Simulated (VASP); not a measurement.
# Lattice of ZrRe2 across functionals and dispersion corrections, part 2 of 4

Which functional gives the lattice of ZrRe2 as experiment finds it, and is a dearer one worth its cost? The start is a cell from a database of measured crystal structures.

VASP 6.6.1, plane waves and PAW; the level of theory is named at each step.

Still holding for the runs below: The k-mesh is coarse for a metal.

So far: The starting structure; Relaxation with LDA.

## Step 2: Relaxation with LDA (continued)

Level of this step: LDA; plane waves and PAW (Zr_sv, Re) (VASP).

Step by step:

| step | energy less that of the first step (eV) | largest force (eV/Å) | pressure (GPa) | volume (Å³) |
| --- | --- | --- | --- | --- |
| 1 | 0.0000 | 1.3296 | -4.40 | 205.97 |
| 2 | 0.3617 | 1.3242 | 16.52 | 192.23 |
| 3 | -0.1865 | 0.5828 | 2.58 | 200.55 |
| 4 | -0.1511 | 0.8632 | -2.92 | 204.70 |
| 5 | -0.2313 | 0.2270 | 0.04 | 202.30 |
| 6 | -0.2386 | 0.1658 | -0.28 | 202.53 |
| 7 | -0.2443 | 0.0784 | -0.91 | 202.98 |
| 8 | -0.2469 | 0.0589 | -0.04 | 202.36 |
| 9 | -0.2469 | 0.0569 | 0.03 | 202.29 |
| 10 | -0.2472 | 0.0255 | 0.03 | 202.31 |
| 11 | -0.2472 | 0.0058 | 0.03 | 202.32 |
| 12 | -0.2472 | 0.0373 | -0.01 | 202.35 |
| 13 | -0.2473 | 0.0047 | 0.02 | 202.33 |

| conventional cell, symmetrised | before | after | change |
| --- | --- | --- | --- |
| a (Å) | 5.261 | 5.224 | -0.7 % |
| b (Å) | 5.261 | 5.224 | -0.7 % |
| c (Å) | 8.593 | 8.562 | -0.4 % |
| volume (Å³/atom) | 17.16 | 16.86 | -1.8 % |

The atoms that moved most (Å, as changes of fractional coordinates times the final cell):

| atom | dx | dy | dz | length |
| --- | --- | --- | --- | --- |
| Zr1 | 0.000 | 0.000 | 0.042 | 0.042 |
| Zr3 | 0.000 | 0.000 | -0.042 | 0.042 |
| Zr2 | 0.000 | 0.000 | 0.042 | 0.042 |
| Zr4 | 0.000 | 0.000 | -0.042 | 0.042 |
| Re6 | 0.035 | -0.020 | 0.000 | 0.040 |
| Re9 | -0.035 | 0.020 | 0.000 | 0.040 |
| Re8 | 0.000 | 0.040 | 0.000 | 0.040 |
| Re5 | 0.000 | -0.040 | 0.000 | 0.040 |

The relaxed structure:

```xyz
12
Lattice="5.2238 0.0000 0.0000 -2.6119 4.5239 0.0000 0.0000 0.0000 8.5617" Properties=species:S:1:pos:R:3 pbc="T T T"
Zr    0.0000    3.0159    0.5382
Zr    2.6119    1.5080    4.8190
Zr    0.0000    3.0159    3.7427
Zr    2.6119    1.5080    8.0235
Re    2.6119    2.9726    2.1404
Re   -1.2684    3.7483    6.4213
Re    1.3435    0.7757    2.1404
Re    0.0000    1.5513    6.4213
Re    3.8803    0.7757    2.1404
Re    1.2684    3.7483    6.4213
Re    0.0000    0.0000    0.0000
Re    0.0000    0.0000    4.2809
```

This step gave:

| Property | Result |
| --- | --- |
| electrons | 104 |
| bands | 64 |
| irreducible k-points | 10 |
| symmetry operations | 24 |
| free energy (TOTEN) | -151.8739 eV |
| energy at zero smearing | -151.8294 eV |
| Fermi energy | 8.681 eV |
| pressure | 0.01553 GPa |
| metallic | yes |
| SCF cycles over all ionic steps | 117 |

It ends with a largest force of 0.005 eV/Å and a pressure of 0.02 GPa. The volume lies -1.8 % from that of the database's start, which holds the thermal and zero-point expansion of its experiment. The conventional cell has a = 5.224 and c = 8.562 Å.

## Step 3: Relaxation with PBEsol

This step: PBEsol; plane waves and PAW (Zr_sv, Re) (VASP 6.6.1).

PBEsol restores the gradient expansion of exchange and is tuned for the cells of solids.

INCAR reads:

```
SYSTEM = ZrRe2
PREC = Accurate
ENCUT = 520
EDIFF = 1E-06
NELM = 100
ISMEAR = -1
SIGMA = 0.05
LREAL = .FALSE.
ALGO = Normal
GGA = PS
NBANDS = 64
LASPH = .TRUE.
LORBIT = 11
LWAVE = .FALSE.
LCHARG = .FALSE.
KPAR = 8
IBRION = 2
NSW = 60
ISIF = 3
EDIFFG = -0.01
```

POSCAR reads:

```
ZrRe2
1.0
    5.2610000000      0.0000000000      0.0000000000
   -2.6305000000      4.5561596493      0.0000000000
    0.0000000000      0.0000000000      8.5930000000
Zr Re
4 8
Direct
    0.3333333333      0.6666666667      0.0580000000
    0.6666666667      0.3333333333      0.5580000000
    0.3333333333      0.6666666667      0.4420000000
    0.6666666667      0.3333333333      0.9420000000
    0.8330000000      0.6660000000      0.2500000000
    0.1670000000      0.8330000000      0.7500000000
    0.3340000000      0.1670000000      0.2500000000
    0.1670000000      0.3340000000      0.7500000000
    0.8330000000      0.1670000000      0.2500000000
    0.6660000000      0.8330000000      0.7500000000
    0.0000000000      0.0000000000      0.0000000000
    0.0000000000      0.0000000000      0.5000000000
```

KPOINTS reads:

```
Automatic mesh
0
Gamma
5 5 3
0 0 0
```

Potentials, in the order of the species: Zr_sv and Re (PBE family, release 64).

Started as:

```
> mpirun -np 8 vasp_std
```

The program printed:

```text
[banner, memory and clock lines left out]
running    8 mpi-ranks, on    1 nodes
 distrk:  each k-point on    1 cores,    8 groups
 distr:  one band on    1 cores,    1 groups

 POSCAR found type information on POSCAR ZrRe
 POSCAR found :  2 types and      12 ions
 [... a notice as in an earlier step ...]

 [... a notice as in an earlier step ...]

 LDA part: xc-table for (Slater+PW92), standard interpolation
 POSCAR, INCAR and KPOINTS ok, starting setup
 FFT: planning ... GRIDC
 FFT: planning ... GRID_SOFT
 FFT: planning ... GRID
 WAVECAR not read
 entering main loop
       N       E                     dE             d eps       ncg     rms          rms(c)
DAV:   1     0.202783114614E+04    0.20278E+04   -0.37663E+04  2048   0.193E+03
DAV:   2     0.201243462558E+03   -0.18266E+04   -0.17460E+04  2328   0.163E+03
DAV:   3    -0.870215074685E+02   -0.28826E+03   -0.26844E+03  2528   0.804E+02
DAV:   4    -0.141010927854E+03   -0.53989E+02   -0.51132E+02  2432   0.290E+02
DAV:   5    -0.151064550702E+03   -0.10054E+02   -0.96874E+01  2272   0.133E+02    0.926E+01
DAV:   6    -0.147804914956E+03    0.32596E+01   -0.42906E+01  2424   0.565E+01    0.382E+01
DAV:   7    -0.147035415720E+03    0.76950E+00   -0.13922E+01  2464   0.397E+01    0.356E+00
DAV:   8    -0.147354605327E+03   -0.31919E+00   -0.40669E+00  2552   0.176E+01    0.361E+00
DAV:   9    -0.147414705525E+03   -0.60100E-01   -0.11800E+00  2496   0.114E+01    0.277E+00
DAV:  10    -0.147415530888E+03   -0.82536E-03   -0.35839E-01  2224   0.528E+00    0.139E+00
DAV:  11    -0.147419304131E+03   -0.37732E-02   -0.94095E-02  2264   0.259E+00    0.368E-01
DAV:  12    -0.147421839405E+03   -0.25353E-02   -0.26197E-02  2528   0.130E+00    0.203E-01
DAV:  13    -0.147422509148E+03   -0.66974E-03   -0.84747E-03  2560   0.678E-01    0.905E-02
DAV:  14    -0.147422739941E+03   -0.23079E-03   -0.25512E-03  2432   0.403E-01    0.389E-02
DAV:  15    -0.147422812541E+03   -0.72600E-04   -0.75853E-04  2000   0.159E-01    0.417E-02
DAV:  16    -0.147422833472E+03   -0.20931E-04   -0.23749E-04  1968   0.107E-01    0.211E-02
DAV:  17    -0.147422838975E+03   -0.55031E-05   -0.65092E-05  1432   0.497E-02    0.119E-02
DAV:  18    -0.147422841229E+03   -0.22538E-05   -0.21624E-05  1392   0.369E-02    0.117E-02
DAV:  19    -0.147422842793E+03   -0.15638E-05   -0.85690E-06  1424   0.276E-02    0.855E-03
DAV:  20    -0.147422842974E+03   -0.18070E-06   -0.28359E-06  1288   0.222E-02
   1 F= -.14742284E+03 E0= -.14737281E+03  d E =-.147423E+03
 curvature:   0.00 expect dE= 0.000E+00 dE for cont linesearch  0.000E+00
 trial: gam= 0.00000 g(F)=  0.547E+00 g(S)=  0.694E-01 ort = 0.000E+00 (trialstep = 0.100E+01)
 search vector abs. value=  0.617E+00
 bond charge predicted
       N       E                     dE             d eps       ncg     rms          rms(c)
DAV:   1    -0.147227129094E+03    0.19571E+00   -0.11484E+02  1944   0.839E+01    0.982E+00
DAV:   2    -0.147451348820E+03   -0.22422E+00   -0.55591E+00  2072   0.315E+01    0.364E+00
DAV:   3    -0.147475371268E+03   -0.24022E-01   -0.99859E-01  2336   0.807E+00    0.152E+00
DAV:   4    -0.147472378017E+03    0.29933E-02   -0.14360E-01  2480   0.277E+00    0.122E+00
DAV:   5    -0.147473683298E+03   -0.13053E-02   -0.37381E-02  2536   0.175E+00    0.408E-01
DAV:   6    -0.147474407109E+03   -0.72381E-03   -0.12440E-02  2528   0.111E+00    0.399E-01
DAV:   7    -0.147474676486E+03   -0.26938E-03   -0.27203E-03  2544   0.517E-01    0.197E-01
DAV:   8    -0.147474801006E+03   -0.12452E-03   -0.92191E-04  2480   0.261E-01    0.365E-02
DAV:   9    -0.147474811685E+03   -0.10680E-04   -0.21601E-04  2448   0.164E-01    0.329E-02
DAV:  10    -0.147474815050E+03   -0.33644E-05   -0.27193E-05  2192   0.435E-02    0.221E-02
DAV:  11    -0.147474814528E+03    0.52186E-06   -0.35573E-06  1304   0.277E-02
   2 F= -.14747481E+03 E0= -.14742757E+03  d E =-.519716E-01
[... from here on, the cycles between the ionic steps are left out ...]
   3 F= -.14760206E+03 E0= -.14755569E+03  d E =-.179214E+00
   4 F= -.14758502E+03 E0= -.14753824E+03  d E =0.170331E-01
   5 F= -.14761201E+03 E0= -.14756548E+03  d E =-.995372E-02
   6 F= -.14762263E+03 E0= -.14757708E+03  d E =-.106237E-01
   7 F= -.14762855E+03 E0= -.14758467E+03  d E =-.165429E-01
   8 F= -.14762910E+03 E0= -.14758601E+03  d E =-.170936E-01
   9 F= -.14762887E+03 E0= -.14758618E+03  d E =0.234381E-03
  10 F= -.14762975E+03 E0= -.14758686E+03  d E =-.650036E-03
  11 F= -.14762960E+03 E0= -.14758680E+03  d E =0.157617E-03
  12 F= -.14762984E+03 E0= -.14758697E+03  d E =-.826499E-04
  13 F= -.14762983E+03 E0= -.14758697E+03  d E =-.807826E-04
 curvature:  -0.18 expect dE=-0.172E-04 dE for cont linesearch -0.777E-07
 trial: gam= 0.23402 g(F)=  0.396E-05 g(S)=  0.935E-04 ort = 0.159E-04 (trialstep = 0.804E+00)
 search vector abs. value=  0.136E-03
 bond charge predicted
       N       E                     dE             d eps       ncg     rms          rms(c)
DAV:   1    -0.147629936401E+03   -0.10131E-03   -0.15242E-02  1768   0.147E+00    0.107E-01
DAV:   2    -0.147629898137E+03    0.38263E-04   -0.82424E-04  2240   0.302E-01    0.540E-02
DAV:   3    -0.147629874168E+03    0.23969E-04   -0.91688E-05  2392   0.112E-01    0.201E-02
DAV:   4    -0.147629864946E+03    0.92219E-05   -0.30411E-05  2080   0.638E-02    0.195E-02
DAV:   5    -0.147629862851E+03    0.20957E-05   -0.30907E-06  1032   0.393E-02    0.821E-03
DAV:   6    -0.147629863445E+03   -0.59422E-06   -0.92938E-06  1424   0.193E-02
  14 F= -.14762986E+03 E0= -.14758697E+03  d E =-.288464E-04
 trial-energy change:   -0.000029  1 .order   -0.000040   -0.000081    0.000001
 step:   0.7522(harm=  0.7915)  dis= 0.00033  next Energy=  -147.629863 (dE=-0.289E-04)
 reached required accuracy - stopping structural energy minimisation
```

It took 8.8 min on 8 MPI ranks of AMD EPYC 7R43, shared host; peak memory 3.2 GiB.

OUTCAR, selected parts (step 3):

```text
 Found     10 irreducible k-points:

   NELECT =     104.0000    total number of electrons

 E-fermi :   8.6726

 k-point     1 :       0.0000    0.0000    0.0000
  band No.  band energies     occupation
    ...
     44       7.7190      2.00000
     45       8.0980      1.99998
     46       8.0980      1.99998
     47       8.5801      1.72813
     48       8.6214      1.47124
     49       8.7366      0.43484
     50       8.7366      0.43484
     51       8.9090      0.01755
     52       8.9090      0.01755
     53       8.9200      0.01409
    ...

 k-point     2 :       0.2000   -0.0000    0.0000
  band No.  band energies     occupation
    ...
     47       7.7774      2.00000
     48       8.0598      1.99999
     49       8.4337      1.98331
     50       8.5653      1.79047
     51       8.5742      1.75481
     52       8.8540      0.05172
     53       8.9760      0.00462
     54       9.0322      0.00151
     55       9.0875      0.00050
     56       9.1956      0.00006
    ...

  Total       -0.0718677     -0.0718677      0.0041255      0.0000000      0.0000000      0.0000000
  in kB       -0.5628376     -0.5628376      0.0323091      0.0000000      0.0000000      0.0000000
  external PRESSURE =      -0.3644554 kB  Pullay stress =       0.0000000 kB

  energy-cutoff  :      520.00
  volume of cell :      204.58
      direct lattice vectors                 reciprocal lattice vectors
     5.243624948  0.000000000 -0.000000000     0.190707766  0.110105180  0.000000000
    -2.621812474  4.541112413 -0.000000000    -0.000000000  0.220210360  0.000000000
    -0.000000000 -0.000000000  8.591467298     0.000000000  0.000000000  0.116394553

 POSITION                                       TOTAL-FORCE (eV/Angst)
 -----------------------------------------------------------------------------------
     -0.00000      3.02741      0.54341         0.000000      0.000000     -0.002397
      2.62181      1.51370      4.83914         0.000000      0.000000     -0.002397
     -0.00000      3.02741      3.75233        -0.000000      0.000000      0.002397
      2.62181      1.51370      8.04806        -0.000000      0.000000      0.002397
      2.62181      2.98387      2.14787        -0.000000     -0.009694      0.000000
     -1.27320      3.76249      6.44360         0.008395     -0.004847     -0.000000
      1.34861      0.77862      2.14787         0.008395      0.004847     -0.000000
     -0.00000      1.55724      6.44360         0.000000      0.009694     -0.000000
      3.89502      0.77862      2.14787        -0.008395      0.004847      0.000000
      1.27320      3.76249      6.44360        -0.008395     -0.004847      0.000000
     -0.00000      0.00000      0.00000         0.000000      0.000000      0.000000
     -0.00000     -0.00000      4.29573        -0.000000      0.000000      0.000000
 -----------------------------------------------------------------------------------
    total drift:                               -0.000000     -0.000000      0.000000

  FREE ENERGIE OF THE ION-ELECTRON SYSTEM (eV)
  ---------------------------------------------------
  free  energy   TOTEN  =      -147.6298634449 eV

  energy  without entropy=     -147.5440843592  energy(sigma->0) =     -147.58697390

 total charge
# of ion       s       p       d       tot
------------------------------------------
    1        2.198   6.011   1.547   9.756
    2        2.198   6.011   1.547   9.756
    3        2.198   6.011   1.547   9.756
    4        2.198   6.011   1.547   9.756
    5        0.675   0.656   4.869   6.199
    6        0.675   0.656   4.869   6.199
    7        0.675   0.656   4.869   6.199
    8        0.675   0.656   4.869   6.199
    9        0.675   0.656   4.869   6.199
   10        0.675   0.656   4.869   6.199
   11        0.652   0.665   4.837   6.154
   12        0.652   0.665   4.837   6.154
--------------------------------------------------
tot         14.147  29.308  45.072  88.527

[... 9 parts as in an earlier step ...]

[... 5 further parts left out ...]
```

The PAW data sets were made with PBE, which is usual practice but a small mismatch for other functionals.

Relaxation path:

| step | energy less that of the first step (eV) | largest force (eV/Å) | pressure (GPa) | volume (Å³) |
| --- | --- | --- | --- | --- |
| 1 | 0.0000 | 1.3603 | -1.41 | 205.97 |
| 2 | -0.0520 | 1.1464 | 4.66 | 201.48 |
| 3 | -0.1792 | 0.2685 | 1.46 | 203.45 |
| 4 | -0.1622 | 0.2072 | -3.50 | 207.27 |
| 5 | -0.1892 | 0.2386 | -0.46 | 204.88 |
| 6 | -0.1998 | 0.1519 | -0.23 | 204.71 |
| 7 | -0.2057 | 0.0786 | 0.03 | 204.53 |
| 8 | -0.2063 | 0.0896 | 0.13 | 204.45 |
| 9 | -0.2060 | 0.0764 | -0.41 | 204.86 |
| 10 | -0.2069 | 0.0131 | -0.13 | 204.64 |
| 11 | -0.2068 | 0.0261 | 0.30 | 204.32 |
| 12 | -0.2070 | 0.0020 | 0.06 | 204.52 |
| 13 | -0.2070 | 0.0030 | 0.04 | 204.54 |
| 14 | -0.2070 | 0.0097 | -0.04 | 204.58 |

| conventional cell, symmetrised | before | after | change |
| --- | --- | --- | --- |
| a (Å) | 5.261 | 5.244 | -0.3 % |
| b (Å) | 5.261 | 5.244 | -0.3 % |
| c (Å) | 8.593 | 8.591 | -0.0 % |
| volume (Å³/atom) | 17.16 | 17.05 | -0.7 % |

The atoms that moved most (Å, as changes of fractional coordinates times the final cell):

| atom | dx | dy | dz | length |
| --- | --- | --- | --- | --- |
| Zr1 | 0.000 | 0.000 | 0.045 | 0.045 |
| Zr2 | 0.000 | 0.000 | 0.045 | 0.045 |
| Zr3 | 0.000 | 0.000 | -0.045 | 0.045 |
| Zr4 | 0.000 | 0.000 | -0.045 | 0.045 |
| Re6 | 0.035 | -0.020 | 0.000 | 0.041 |
| Re9 | -0.035 | 0.020 | 0.000 | 0.041 |
| Re10 | -0.035 | -0.020 | 0.000 | 0.041 |
| Re7 | 0.035 | 0.020 | 0.000 | 0.041 |

The relaxed structure:

```
Zr Re
1.0
     5.24362    0.00000    0.00000
    -2.62181    4.54111    0.00000
     0.00000    0.00000    8.59147
Zr Re
4 8
Direct
  0.33333 0.66667 0.06325
  0.66667 0.33333 0.56325
  0.33333 0.66667 0.43675
  0.66667 0.33333 0.93675
  0.82854 0.65708 0.25000
  0.17146 0.82854 0.75000
  0.34292 0.17146 0.25000
  0.17146 0.34292 0.75000
  0.82854 0.17146 0.25000
  0.65708 0.82854 0.75000
  0.00000 0.00000 0.00000
  0.00000 0.00000 0.50000
```

This step gave:

| Property | Result |
| --- | --- |
| free energy (TOTEN) | -147.6299 eV |
| energy at zero smearing | -147.5870 eV |
| Fermi energy | 8.673 eV |
| pressure | -0.03645 GPa |
| SCF cycles over all ionic steps | 129 |

It ends at 17.05 Å³/atom, -0.7 % from the start, with -0.04 GPa left. The conventional cell has a = 5.244 and c = 8.591 Å.

(Continued in part 3 of 4.)

[Lines on the potential files, build, host, timing and source positions are cut from VASP's logs without a mark.]

[Logs are printed without paths, hosts, clocks, repeated set-up lines and the standing remarks that a program may print on its own settings, such as how far it seeks lower states.]

[Hosts, paths, dates, database ids (printed as entryN), source tags and the programs' standing remarks are cut or masked in the printed files.]

[A measured line is paired with the nearest computed mode of its activity, which favours agreement.]

[In band tables of VASP the shares of atoms and orbitals are scaled to a sum of 1 inside the atoms' spheres.]
